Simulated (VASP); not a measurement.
# BPt2 (P6_3/mmc) in VASP: further runs

BPt2 is run at these levels: PBEsol+D3(BJ); tasks: single point.

All numbers are computed with VASP 6.6.1; they aren't measurements. Logs are shortened: lines on timing, memory, paths and dates and some standing lists are left out, and cuts for length are marked.

## (1) The cell of the first run

It takes space group P6_3/mmc (No. 194, hexagonal). Conventional cell: a = 2.928 Å, b = 2.928 Å, c = 10.357 Å, α = 90.00°, β = 90.00°, γ = 120.00°. Within 3.0 Å of B (site symmetry -6m2) lie 6 Pt at 2.19 Å and 6 B at 2.93 Å. Within 3.0 Å of Pt (site symmetry 3m) lie 3 B at 2.19 Å and 10 Pt at 2.77 to 2.94 Å.

## (2) Single point, PBEsol+D3(BJ)

Input file INCAR:

```
ALGO = Normal
EDIFF = 1E-6
ENCUT = 500
GGA = PS
GGA_COMPAT = F
ISIF = 2
ISMEAR = -1
IVDW = 12
LASPH = T
LCHARG = F
LREAL = F
LWAVE = F
NBANDS = 32
NELM = 120
PREC = Accurate
SIGMA = 0.05
```

Input file KPOINTS:

```
k-points
0
Gamma
  3 3 1
```

Input file POSCAR:

```
BPt2
1.0
    2.9283123000      0.0000000000      0.0000000000
   -1.4641561500      2.5359928400      0.0000000000
    0.0000000000      0.0000000000     10.3572158400
B Pt
2 4
Direct
    0.6666666722      0.3333333307      0.7500000000
    0.3333333312      0.6666666693      0.2500000000
    0.6666666722      0.3333333307      0.3837942900
    0.3333333312      0.6666666693      0.6162057100
    0.3333333312      0.6666666693      0.8837942900
    0.6666666722      0.3333333307      0.1162057100
```

Potentials or basis: VASP PAW PBE potentials, release 64 (B, Pt).

Started as:

```sh
> cat potpaw_PBE.64/B/POTCAR potpaw_PBE.64/Pt/POTCAR > POTCAR
> mpirun -np 1 vasp_std > vasp.out
```

OUTCAR:

```text
EDIFF = 1E-6
   ENCUT = 500
   GGA = PS
   ISIF = 2
   ISMEAR = -1
   IVDW = 12
   LASPH = T
   LREAL = F
   NELM = 120
   PREC = Accurate
 IVDW          = 12

 ion  position               nearest neighbor table
   1  0.667  0.333  0.750-   4 2.19   5 2.19   4 2.19   5 2.19   4 2.19   5 2.19
   2  0.333  0.667  0.250-   3 2.19   6 2.19   3 2.19   6 2.19   3 2.19   6 2.19
   3  0.667  0.333  0.384-   2 2.19   2 2.19   2 2.19   6 2.77   4 2.94   4 2.94   4 2.94
   4  0.333  0.667  0.616-   1 2.19   1 2.19   1 2.19   5 2.77   3 2.94   3 2.94   3 2.94
   5  0.333  0.667  0.884-   1 2.19   1 2.19   1 2.19   4 2.77   6 2.94   6 2.94   6 2.94
   6  0.667  0.333  0.116-   2 2.19   2 2.19   2 2.19   3 2.77   5 2.94   5 2.94   5 2.94

  LATTYP: Found a hexagonal cell.
 ALAT       =     2.9283123000
 C/A-ratio  =     3.5369232441

  Lattice vectors:

 A1 = (   2.9283123000,   0.0000000000,   0.0000000000)
 A2 = (  -1.4641561500,   2.5359928400,   0.0000000000)
 A3 = (   0.0000000000,   0.0000000000,  10.3572158400)

Analysis of symmetry for initial positions (statically):
=====================================================================
 Subroutine PRICEL returns:
 Original cell was already a primitive cell.

 Routine SETGRP: Setting up the symmetry group for a
 hexagonal supercell.

 Subroutine GETGRP returns: Found 24 space group operations
 (whereof 12 operations were pure point group operations)
 out of a pool of 24 trial point group operations.

The static configuration has the point symmetry D_3d.
 The point group associated with its full space group is D_6h.

Analysis of symmetry for dynamics (positions and initial velocities):
=====================================================================
 Subroutine PRICEL returns:
 Original cell was already a primitive cell.

 Routine SETGRP: Setting up the symmetry group for a
 hexagonal supercell.

 Subroutine GETGRP returns: Found 24 space group operations
 (whereof 12 operations were pure point group operations)
 out of a pool of 24 trial point group operations.

The dynamic configuration has the point symmetry D_3d.
 The point group associated with its full space group is D_6h.

 Subroutine INISYM returns: Found 24 space group operations
 (whereof 12 operations are pure point group operations),
 and found     1 'primitive' translations

----------------------------------------------------------------------------------------

                                     Primitive cell

  volume of cell :      76.9145

  direct lattice vectors                    reciprocal lattice vectors
     2.928312300  0.000000000  0.000000000     0.341493631  0.197161440  0.000000000
    -1.464156150  2.535992840  0.000000000     0.000000000  0.394322880  0.000000000
     0.000000000  0.000000000 10.357215840     0.000000000  0.000000000  0.096551044

  length of vectors
     2.928312300  2.928312298 10.357215840     0.394322880  0.394322880  0.096551044

  position of ions in fractional coordinates (direct lattice)
     0.666666672  0.333333331  0.750000000
     0.333333331  0.666666669  0.250000000
     0.666666672  0.333333331  0.383794290
     0.333333331  0.666666669  0.616205710
     0.333333331  0.666666669  0.883794290
     0.666666672  0.333333331  0.116205710

  ion indices of the primitive-cell ions
   primitive index   ion index
                 1           1
                 2           2
                 3           3
                 4           4
                 5           5
                 6           6

----------------------------------------------------------------------------------------

 KPOINTS: k-points

Automatic generation of k-mesh.
 Grid dimensions read from file:
 generate k-points for:    3    3    1

 Generating k-lattice:

  Cartesian coordinates                     Fractional coordinates (reciprocal lattice)
     0.113831210  0.065720480  0.000000000     0.333333333 -0.000000000  0.000000000
     0.000000000  0.131440960  0.000000000     0.000000000  0.333333333  0.000000000
     0.000000000  0.000000000  0.096551044     0.000000000  0.000000000  1.000000000

  Length of vectors
     0.131440960  0.131440960  0.096551044

  Shift w.r.t. Gamma in fractional coordinates (k-lattice)
     0.000000000  0.000000000  0.000000000

 Subroutine IBZKPT returns following result:
 ===========================================

 Found      3 irreducible k-points:

 Following reciprocal coordinates:
            Coordinates               Weight
  0.000000  0.000000  0.000000      1.000000
  0.333333  0.000000  0.000000      6.000000
  0.333333  0.333333  0.000000      2.000000
   k-points           NKPTS =      3   k-points in BZ     NKDIM =      3   number of bands    NBANDS=     32
   number of dos      NEDOS =    301   number of ions     NIONS =      6
   total plane-waves  NPLWV =  46080
   dimension x,y,z NGX =    24 NGY =   24 NGZ =   80
   dimension x,y,z NGXF=    48 NGYF=   48 NGZF=  160
   ions per type =               2   4
   NGX,Y,Z   is equivalent  to a cutoff of  13.63, 13.63, 12.84 a.u.
   NGXF,Y,Z  is equivalent  to a cutoff of  27.25, 27.25, 25.68 a.u.
 SYSTEM =  unknown system
   PREC   = accura    normal or accurate (medium, high low for compatibility)
   ISTART =      0    job   : 0-new  1-cont  2-samecut
   ICHARG =      2    charge: 1-file 2-atom 10-const
   ISPIN  =      1    spin polarized calculation?
   LNONCOLLINEAR =      F non collinear calculations
   LSORBIT =      F    spin-orbit coupling
   LASPH  =      T    aspherical Exc in radial PAW
   ENCUT  =  500.0 eV  36.75 Ry    6.06 a.u.   5.34  5.34 18.88*2*pi/ulx,y,z
   NELM   =    120;   NELMIN=  2; NELMDL= -5     # of ELM steps
   EDIFF  = 0.1E-05   stopping-criterion for ELM
   LREAL  =      F    real-space projection
   EDIFFG = 0.1E-04   stopping-criterion for IOM
   NSW    =      0    number of steps for IOM
   IBRION =     -1    ionic relax: 0-MD 1-quasi-New 2-CG
   NFREE  =      0    steps in history (QN), initial steepest desc. (CG)
   ISIF   =      2    stress and relaxation
   ISYM   =      2    0-nonsym 1-usesym 2-fastsym
   POTIM  = 0.5000    time-step for ionic-motion
   TEBEG  =    0.0;   TEEND  =   0.0 temperature during run
   PSTRESS=    0.0 pullay stress
   NELECT =      46.0000    total number of electrons
   NUPDOWN=      -1.0000    fix difference up-down
   EMIN   =  10.00;   EMAX   =-10.00  energy-range for DOS
   EFERMI =   0.00;   METHOD = LEGACY
   ISMEAR =    -1;   SIGMA  =   0.05  broadening in eV -4-tet -1-fermi 0-gaus
   EFERMI_NEDOS =   21; number of points for ismear=-14 and -15
   IALGO  =     38    algorithm
   IMIX   =      4    mixing-type and parameters
     AMIX     =   0.40;   BMIX     =  1.00
     AMIX_MAG =   1.60;   BMIX_MAG =  1.00
  volume/ion in A,a.u.               =      12.82        86.51
  Fermi-wavevector in a.u.,A,eV,Ry     =   1.379298  2.606494 25.884563  1.902462
  Thomas-Fermi vector in A             =   2.504280
   LORBIT       =      0    0 simple, 1 ext, 2 COOP (PROOUT), +10 PAW based schemes
   GGA     = PS    functional components
   LHFCALC =     F    Hartree Fock is set to
   AEXX    =    0.0000 exact exchange contribution
   IVDW    =    12    specifies the selected vdW correction
   LEPSILON=     F    determine dielectric tensor
   LRPA    =     F    only Hartree local field effects (RPA)
 non-spin polarized calculation
  energy-cutoff  :      500.00
  volume of cell :       76.91
 maximum number of plane-waves:      1981
 NGX is ok and might be reduce to    24
   NGX = 11   NGY = 11   NGZ = 37

 number of electron      45.9999998 magnetization

 Free energy of the ion-electron system (eV)
  ---------------------------------------------------
  ext. energy  EPLUGINS =         0.00000000
  ---------------------------------------------------
  free energy    TOTEN  =       -44.20271219 eV

  energy without entropy =      -44.17364953  energy(sigma->0) =      -44.18818086

 E-fermi :  10.1269     XC(G=0): -13.0934

 val. band max:        9.5417513174   @ k =   0.3333   0.3333   0.0000
 cond. band min:      10.1462559338   @ k =   0.0000   0.0000   0.0000
 fundamental gap:      0.6045046164
 Fermi energy:        10.1269458357

 k-point     1 :       0.0000    0.0000    0.0000
  band No.  band energies     occupation
      1      -2.0824      2.00000
      2      -1.3561      2.00000
      3       1.0431      2.00000
      4       2.1737      2.00000
      5       4.0044      2.00000
      6       4.6123      2.00000
[... 24 lines left out ...]
     31      17.1595      0.00000
     32      18.8288      0.00000

 k-point     2 :       0.3333    0.0000    0.0000
  band No.  band energies     occupation
      1       0.0395      2.00000
      2       0.2296      2.00000
      3       2.7605      2.00000
      4       3.3315      2.00000
      5       3.5782      2.00000
      6       3.7470      2.00000
[... 24 lines left out ...]
     31      17.2595      0.00000
     32      18.0452      0.00000

 k-point     3 :       0.3333    0.3333    0.0000
  band No.  band energies     occupation
      1       1.6212      2.00000
      2       1.6212      2.00000
      3       2.9104      2.00000
      4       3.3684      2.00000
      5       3.5664      2.00000
      6       3.5664      2.00000
[... 24 lines left out ...]
     31      15.7943      0.00000
     32      17.1581      0.00000

------------------------ aborting loop because EDIFF is reached ----------------------------------------

 Edisp (eV)   -3.14481

 E8    (eV) :    -2.0926

  FORCE on cell =-STRESS in cart. coord.  units (eV):
  Direction    XX          YY          ZZ          XY          YZ          ZX
  --------------------------------------------------------------------------------------
  -------------------------------------------------------------------------------------
  Total      -4.31410    -4.31410   -11.00780     0.00000     0.00000     0.00000
  in kB     -89.86542   -89.86542  -229.29923     0.00000     0.00000     0.00000
  external pressure =     -136.34 kB  Pullay stress =        0.00 kB

 VOLUME and BASIS-vectors are now :
 -----------------------------------------------------------------------------
  energy-cutoff  :      500.00
  volume of cell :       76.91
      direct lattice vectors                 reciprocal lattice vectors
     2.928312300  0.000000000  0.000000000     0.341493631  0.197161440  0.000000000
    -1.464156150  2.535992840  0.000000000     0.000000000  0.394322880  0.000000000
     0.000000000  0.000000000 10.357215840     0.000000000  0.000000000  0.096551044

 POSITION                                       TOTAL-FORCE (eV/Angst)
 -----------------------------------------------------------------------------------
      1.46416      0.84533      7.76791        -0.000000      0.000000      0.000000
     -0.00000      1.69066      2.58930         0.000000      0.000000      0.000000
      1.46416      0.84533      3.97504         0.000000      0.000000     -0.593098
     -0.00000      1.69066      6.38218        -0.000000     -0.000000      0.593098
     -0.00000      1.69066      9.15365         0.000000      0.000000     -0.593098
      1.46416      0.84533      1.20357        -0.000000     -0.000000      0.593098
 -----------------------------------------------------------------------------------
    total drift:                               -0.000009      0.000004     -0.000002

  FREE ENERGIE OF THE ION-ELECTRON SYSTEM (eV)
  ---------------------------------------------------
  free  energy   TOTEN  =       -47.3475188564 eV

  energy  without entropy=      -47.3184561968  energy(sigma->0) =      -47.33298753
```

Wall time 16 s (1 thread of Intel Xeon 8481C, shared host); peak memory 0.21 GiB.

What came out:

```
Free energy                : -47.3475 eV
Pressure                   : -13.6 GPa
Largest force              : 0.593 eV/Å
Band gap on the k mesh     : zero (bands 23 and 24 overlap by 2.40 eV)
Dispersion energy per atom : -0.524 eV
```

Forces on the atoms (eV/Å):
```
B    0.000  0.000  0.000
B    0.000  0.000  0.000
Pt   0.000  0.000 -0.593
Pt   0.000  0.000  0.593
Pt   0.000  0.000 -0.593
Pt   0.000  0.000  0.593
```

Stress tensor (GPa, compression positive):
```
 -8.99   0.00   0.00
  0.00  -8.99   0.00
  0.00   0.00 -22.93
```

Caveat: the k points lie up to 0.83 Å⁻¹ apart, too coarse for converged energies and pressures of a metal; three body term missing; the PAW data sets were made with another functional, which shifts forces and pressure a little; spin-orbit coupling is left out, which moves the levels of the heavy elements.

## (3) Single point, PBEsol+D3(BJ)

Input file INCAR:

```
  ALGO = Normal
  EDIFF = 1E-6
  ENCUT = 500
  GGA = PS
  GGA_COMPAT = F
  ISIF = 2
  ISMEAR = -1
  IVDW = 12
  LASPH = T
  LCHARG = T
  LELF = T
  LREAL = F
  LVHAR = T
  LWAVE = F
  NBANDS = 32
  NELM = 120
  PREC = Accurate
  SIGMA = 0.05
```

Input file KPOINTS:

```
k-points
0
Gamma
  7 7 2
```

POSCAR is that of step 2.

Potentials or basis: VASP PAW PBE potentials, release 64 (B, Pt).

Started as:

```sh
> cat potpaw_PBE.64/B/POTCAR potpaw_PBE.64/Pt/POTCAR > POTCAR
> mpirun -np 1 vasp_std > vasp.out
```

Run time: 33 s. Hardware: 1 thread of Intel Xeon 8481C, shared host; peak memory 0.22 GiB.

It converged, with:

```yaml
Free_energy: -46.3109 eV
Pressure: -11.2 GPa
Largest_force: 0.130 eV/Å
Band_gap_on_the_k_mesh: zero (bands 23 and 24 overlap by 2.73 eV)
Dispersion_energy_per_atom: -0.524 eV
```

Forces on the atoms (eV/Å):
```
B    0.000  0.000  0.000
B    0.000  0.000  0.000
Pt   0.000  0.000  0.130
Pt   0.000  0.000 -0.130
Pt   0.000  0.000  0.130
Pt   0.000  0.000 -0.130
```

Stress tensor (GPa, compression positive):
```
-11.08   0.00   0.00
  0.00 -11.08   0.00
  0.00   0.00 -11.43
```

Levels at points of the mesh, in eV from the Fermi level:
| k point | band 21 | band 22 | band 23 | band 24 | band 25 | band 26 |
| --- | --- | --- | --- | --- | --- | --- |
| (0.00, 0.00, 0.00) | -2.02 | -2.02 | -1.12 | -1.12 | 0.23 | 2.27 |
| (0.00, 0.00, 0.50) | -1.44 | -1.44 | -1.44 | -1.44 | 1.24 | 1.24 |

Caveat: three body term missing; the cell stands under tension; the PAW data sets were made with another functional, which shifts forces and pressure a little; spin-orbit coupling is left out, which moves the levels of the heavy elements.

The gap in the log of VASP goes by the Fermi energy; the results here count the filled bands.